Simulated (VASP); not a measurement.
# TlF (Pbcm) in VASP: single point with PBE+D3(BJ)

Aim: the single point of TlF with PBE+D3(BJ).

All numbers are computed with VASP 6.6.1; they aren't measurements. Logs are shortened: lines on timing, memory, paths and dates and some standing lists are left out, and cuts for length are marked.

### Step 1. The crystal as given

The structure is orthorhombic, space group Pbcm (No. 57). The conventional cell has a = 6.111 Å, b = 5.630 Å, c = 5.200 Å, α = 90.00°, β = 90.00°, γ = 90.00°. Tl (site symmetry m) is surrounded by 4 F at 2.49 to 2.72 Å. F (site symmetry m) is surrounded by 4 Tl at 2.49 to 2.72 Å.

The cell comes from a database or a generator and needn't be the stable form of this composition.

### Step 2. Single point, PBE+D3(BJ)

Contents of INCAR:

```
SYSTEM = TlF
ALGO = Fast
EDIFF = 1E-6
ENCUT = 520
GGA = PE
ISIF = 2
ISMEAR = 0
IVDW = 12
LASPH = .TRUE.
LCHARG = .FALSE.
LREAL = .FALSE.
LWAVE = .FALSE.
NBANDS = 50
NELM = 100
PREC = Accurate
SIGMA = 0.02
```

Contents of KPOINTS:

```
k-points
0
G
  4 4 6
  0 0 0
```

Contents of POSCAR:

```
TlF
1.0
    6.1110236985      0.0000000000      0.0000000000
    0.0000000000      5.6297190942      0.0000000000
    0.0000000000      0.0000000000      5.1996985970
Tl F
4 4
Direct
    0.2546035138      0.5093964818      0.2500000000
    0.7453964862      0.4906035182      0.7500000000
    0.7453964862      0.0093964818      0.2500000000
    0.2546035138      0.9906035182      0.7500000000
    0.8512963014      0.5701782670      0.2500000000
    0.1487036986      0.4298217330      0.7500000000
    0.1487036986      0.0701782670      0.2500000000
    0.8512963014      0.9298217330      0.7500000000
```

Potentials or basis: VASP PAW PBE potentials, release 64 (Tl_d, F).

Command:

```
cat potpaw_PBE.64/Tl_d/POTCAR potpaw_PBE.64/F/POTCAR > POTCAR
mpirun -np 1 vasp_std > vasp.out
```

OUTCAR:

```text
SYSTEM = TlF
   EDIFF = 1E-6
   ENCUT = 520
   GGA = PE
   ISIF = 2
   ISMEAR = 0
   IVDW = 12
   LASPH = .TRUE.
   LREAL = .FALSE.
   NELM = 100
   PREC = Accurate
 IVDW          = 12

 ion  position               nearest neighbor table
   1  0.255  0.509  0.250-   5 2.49   7 2.56   6 2.72   6 2.72   4 3.75   4 3.75   4 3.91   4 3.91
                             2 3.97   2 3.97   2 4.06   2 4.06   3 4.11   3 4.11
   2  0.745  0.491  0.750-   6 2.49   8 2.56   5 2.72   5 2.72   3 3.75   3 3.75   3 3.91   3 3.91
                             1 3.97   1 3.97   1 4.06   1 4.06   4 4.11   4 4.11
   3  0.745  0.009  0.250-   7 2.49   5 2.56   8 2.72   8 2.72   2 3.75   2 3.75   2 3.91   2 3.91
                             4 3.97   4 3.97   4 4.06   4 4.06   1 4.11   1 4.11
   4  0.255  0.991  0.750-   8 2.49   6 2.56   7 2.72   7 2.72   1 3.75   1 3.75   1 3.91   1 3.91
                             3 3.97   3 3.97   3 4.06   3 4.06   2 4.11   2 4.11
   5  0.851  0.570  0.250-   1 2.49   3 2.56   2 2.72   2 2.72
   6  0.149  0.430  0.750-   2 2.49   4 2.56   1 2.72   1 2.72
   7  0.149  0.070  0.250-   3 2.49   1 2.56   4 2.72   4 2.72
   8  0.851  0.930  0.750-   4 2.49   2 2.56   3 2.72   3 2.72

  LATTYP: Found a simple orthorhombic cell.
 ALAT       =     5.1996985970
 B/A-ratio  =     1.0827010430
 C/A-ratio  =     1.1752649859

  Lattice vectors:

 A1 = (   0.0000000000,   0.0000000000,  -5.1996985970)
 A2 = (   0.0000000000,   5.6297190942,   0.0000000000)
 A3 = (   6.1110236985,   0.0000000000,   0.0000000000)

Analysis of symmetry for initial positions (statically):
=====================================================================
 Subroutine PRICEL returns:
 Original cell was already a primitive cell.

 Routine SETGRP: Setting up the symmetry group for a
 simple orthorhombic supercell.

 Subroutine GETGRP returns: Found  8 space group operations
 (whereof  2 operations were pure point group operations)
 out of a pool of  8 trial point group operations.

The static configuration has the point symmetry S_2 .
 The point group associated with its full space group is D_2h.

Analysis of symmetry for dynamics (positions and initial velocities):
=====================================================================
 Subroutine PRICEL returns:
 Original cell was already a primitive cell.

 Routine SETGRP: Setting up the symmetry group for a
 simple orthorhombic supercell.

 Subroutine GETGRP returns: Found  8 space group operations
 (whereof  2 operations were pure point group operations)
 out of a pool of  8 trial point group operations.

The dynamic configuration has the point symmetry S_2 .
 The point group associated with its full space group is D_2h.

[... 121 lines left out ...]
   NELECT =      80.0000    total number of electrons
   NUPDOWN=      -1.0000    fix difference up-down
   EMIN   =  10.00;   EMAX   =-10.00  energy-range for DOS
   EFERMI =   0.00;   METHOD = LEGACY
   ISMEAR =     0;   SIGMA  =   0.02  broadening in eV -4-tet -1-fermi 0-gaus
   EFERMI_NEDOS =   21; number of points for ismear=-14 and -15
   IALGO  =     68    algorithm
   IMIX   =      4    mixing-type and parameters
     AMIX     =   0.40;   BMIX     =  1.00
     AMIX_MAG =   1.60;   BMIX_MAG =  1.00
  volume/ion in A,a.u.               =      22.36       150.90
  Fermi-wavevector in a.u.,A,eV,Ry     =   1.251926  2.365796 21.324654  1.567318
  Thomas-Fermi vector in A             =   2.385850
   LORBIT       =      0    0 simple, 1 ext, 2 COOP (PROOUT), +10 PAW based schemes
   GGA     = PE    functional components
   LHFCALC =     F    Hartree Fock is set to
   AEXX    =    0.0000 exact exchange contribution
   IVDW    =    12    specifies the selected vdW correction
   LEPSILON=     F    determine dielectric tensor
   LRPA    =     F    only Hartree local field effects (RPA)
 non-spin polarized calculation
 RMM-DIIS sequential band-by-band and
 Gauss-broadening in eV      SIGMA  =   0.02
  energy-cutoff  :      520.00
  volume of cell :      178.89
 maximum number of plane-waves:      4840
 NGX is ok and might be reduce to    48
   NGX = 23   NGY = 21   NGZ = 19

 number of electron      79.9999975 magnetization

 Free energy of the ion-electron system (eV)
  ---------------------------------------------------
  ext. energy  EPLUGINS =         0.00000000
  ---------------------------------------------------
  free energy    TOTEN  =       -30.03803073 eV

  energy without entropy =      -30.03803073  energy(sigma->0) =      -30.03803073

 E-fermi :   1.5859     XC(G=0):  -9.0840

 val. band max:        1.4159931678   @ k =   0.5000   0.5000   0.3333
 cond. band min:       4.5549969278   @ k =   0.5000   0.5000   0.3333
 fundamental gap:      3.1390037600
 Fermi energy:         1.5858668817

 k-point     1 :       0.0000    0.0000    0.0000
  band No.  band energies     occupation
      1     -19.1837      2.00000
      2     -19.0338      2.00000
      3     -19.0316      2.00000
      4     -19.0160      2.00000
      5      -7.5119      2.00000
      6      -7.4697      2.00000
[... 1261 lines left out ...]
     49       9.7425      0.00000
     50       9.7661      0.00000

 [... further k-points ...]

------------------------ aborting loop because EDIFF is reached ----------------------------------------

 Edisp (eV)   -1.31636

 E8    (eV) :    -0.6204

  FORCE on cell =-STRESS in cart. coord.  units (eV):
  Direction    XX          YY          ZZ          XY          YZ          ZX
  --------------------------------------------------------------------------------------
  -------------------------------------------------------------------------------------
  Total      -0.12171    -0.15872    -0.12196     0.00000     0.00000     0.00000
  in kB      -1.09011    -1.42152    -1.09233     0.00000     0.00000     0.00000
  external pressure =       -1.20 kB  Pullay stress =        0.00 kB

 VOLUME and BASIS-vectors are now :
 -----------------------------------------------------------------------------
  energy-cutoff  :      520.00
  volume of cell :      178.89
      direct lattice vectors                 reciprocal lattice vectors
     6.111023699  0.000000000  0.000000000     0.163638704  0.000000000  0.000000000
     0.000000000  5.629719094  0.000000000     0.000000000  0.177628756  0.000000000
     0.000000000  0.000000000  5.199698597     0.000000000  0.000000000  0.192318840

 POSITION                                       TOTAL-FORCE (eV/Angst)
 -----------------------------------------------------------------------------------
      1.55589      2.86776      1.29992         0.009333      0.004167      0.000000
      4.55514      2.76196      3.89977        -0.009333     -0.004167      0.000000
      4.55514      0.05290      1.29992        -0.009333      0.004167     -0.000000
      1.55589      5.57682      3.89977         0.009333     -0.004167      0.000000
      5.20229      3.20994      1.29992        -0.006192     -0.004298     -0.000000
      0.90873      2.41978      3.89977         0.006192      0.004298      0.000000
      0.90873      0.39508      1.29992         0.006192     -0.004298     -0.000000
      5.20229      5.23464      3.89977        -0.006192      0.004298      0.000000
 -----------------------------------------------------------------------------------
    total drift:                                0.000000      0.000000     -0.000000

  FREE ENERGIE OF THE ION-ELECTRON SYSTEM (eV)
  ---------------------------------------------------
  free  energy   TOTEN  =       -31.3543941366 eV

  energy  without entropy=      -31.3543941366  energy(sigma->0) =      -31.35439414
```

OSZICAR:

```text
N       E                     dE             d eps       ncg     rms          rms(c)
DAV:   1     0.557479459379E+03    0.55748E+03   -0.43534E+04  3600   0.152E+03
DAV:   2     0.795582943872E+00   -0.55668E+03   -0.53120E+03  4092   0.364E+02
DAV:   3    -0.344954710946E+02   -0.35291E+02   -0.34943E+02  4028   0.800E+01
DAV:   4    -0.348921444283E+02   -0.39667E+00   -0.39611E+00  3898   0.890E+00
DAV:   5    -0.348961601727E+02   -0.40157E-02   -0.40147E-02  4026   0.915E-01    0.125E+01
RMM:   6    -0.301924535556E+02    0.47037E+01   -0.17542E+01  3758   0.141E+01    0.578E+00
RMM:   7    -0.300939129610E+02    0.98541E-01   -0.10685E+00  3899   0.304E+00    0.379E+00
RMM:   8    -0.300383328003E+02    0.55580E-01   -0.50263E-01  3842   0.360E+00    0.901E-01
RMM:   9    -0.300345673039E+02    0.37655E-02   -0.90833E-02  4169   0.102E+00    0.223E-01
RMM:  10    -0.300375248067E+02   -0.29575E-02   -0.14403E-02  4017   0.370E-01    0.694E-02
RMM:  11    -0.300379610984E+02   -0.43629E-03   -0.50683E-03  4158   0.161E-01    0.273E-02
RMM:  12    -0.300380181110E+02   -0.57013E-04   -0.49163E-04  4014   0.772E-02    0.189E-02
RMM:  13    -0.300380280418E+02   -0.99308E-05   -0.19158E-04  4249   0.339E-02    0.672E-03
RMM:  14    -0.300380309744E+02   -0.29326E-05   -0.31243E-05  4116   0.176E-02    0.543E-03
RMM:  15    -0.300380307329E+02    0.24151E-06   -0.66359E-06  3266   0.956E-03
   1 F= -.31354394E+02 E0= -.31354394E+02  d E =-.279547E-34
```

It took 3.5 min on 1 thread of Intel Xeon Platinum 8488C (Sapphire Rapids), shared host; peak memory 0.41 GiB.

What came out:

| Property | Result |
| --- | --- |
| Free energy | -31.3544 eV |
| Pressure | -0.1 GPa |
| Largest force | 0.010 eV/Å |
| Band gap on the k mesh | 3.14 eV, direct |
| Dispersion energy per atom | -0.165 eV |

Forces in eV/Å, atoms in the order of the input:
```
Tl   0.009  0.004  0.000
Tl  -0.009 -0.004  0.000
Tl  -0.009  0.004  0.000
Tl   0.009 -0.004  0.000
F   -0.006 -0.004  0.000
F    0.006  0.004  0.000
F    0.006 -0.004  0.000
F   -0.006  0.004  0.000
```

Caveat: spin-orbit coupling is left out, which as a rule narrows the gap of such compounds by several tenths of an eV. A k mesh can miss the band edges.
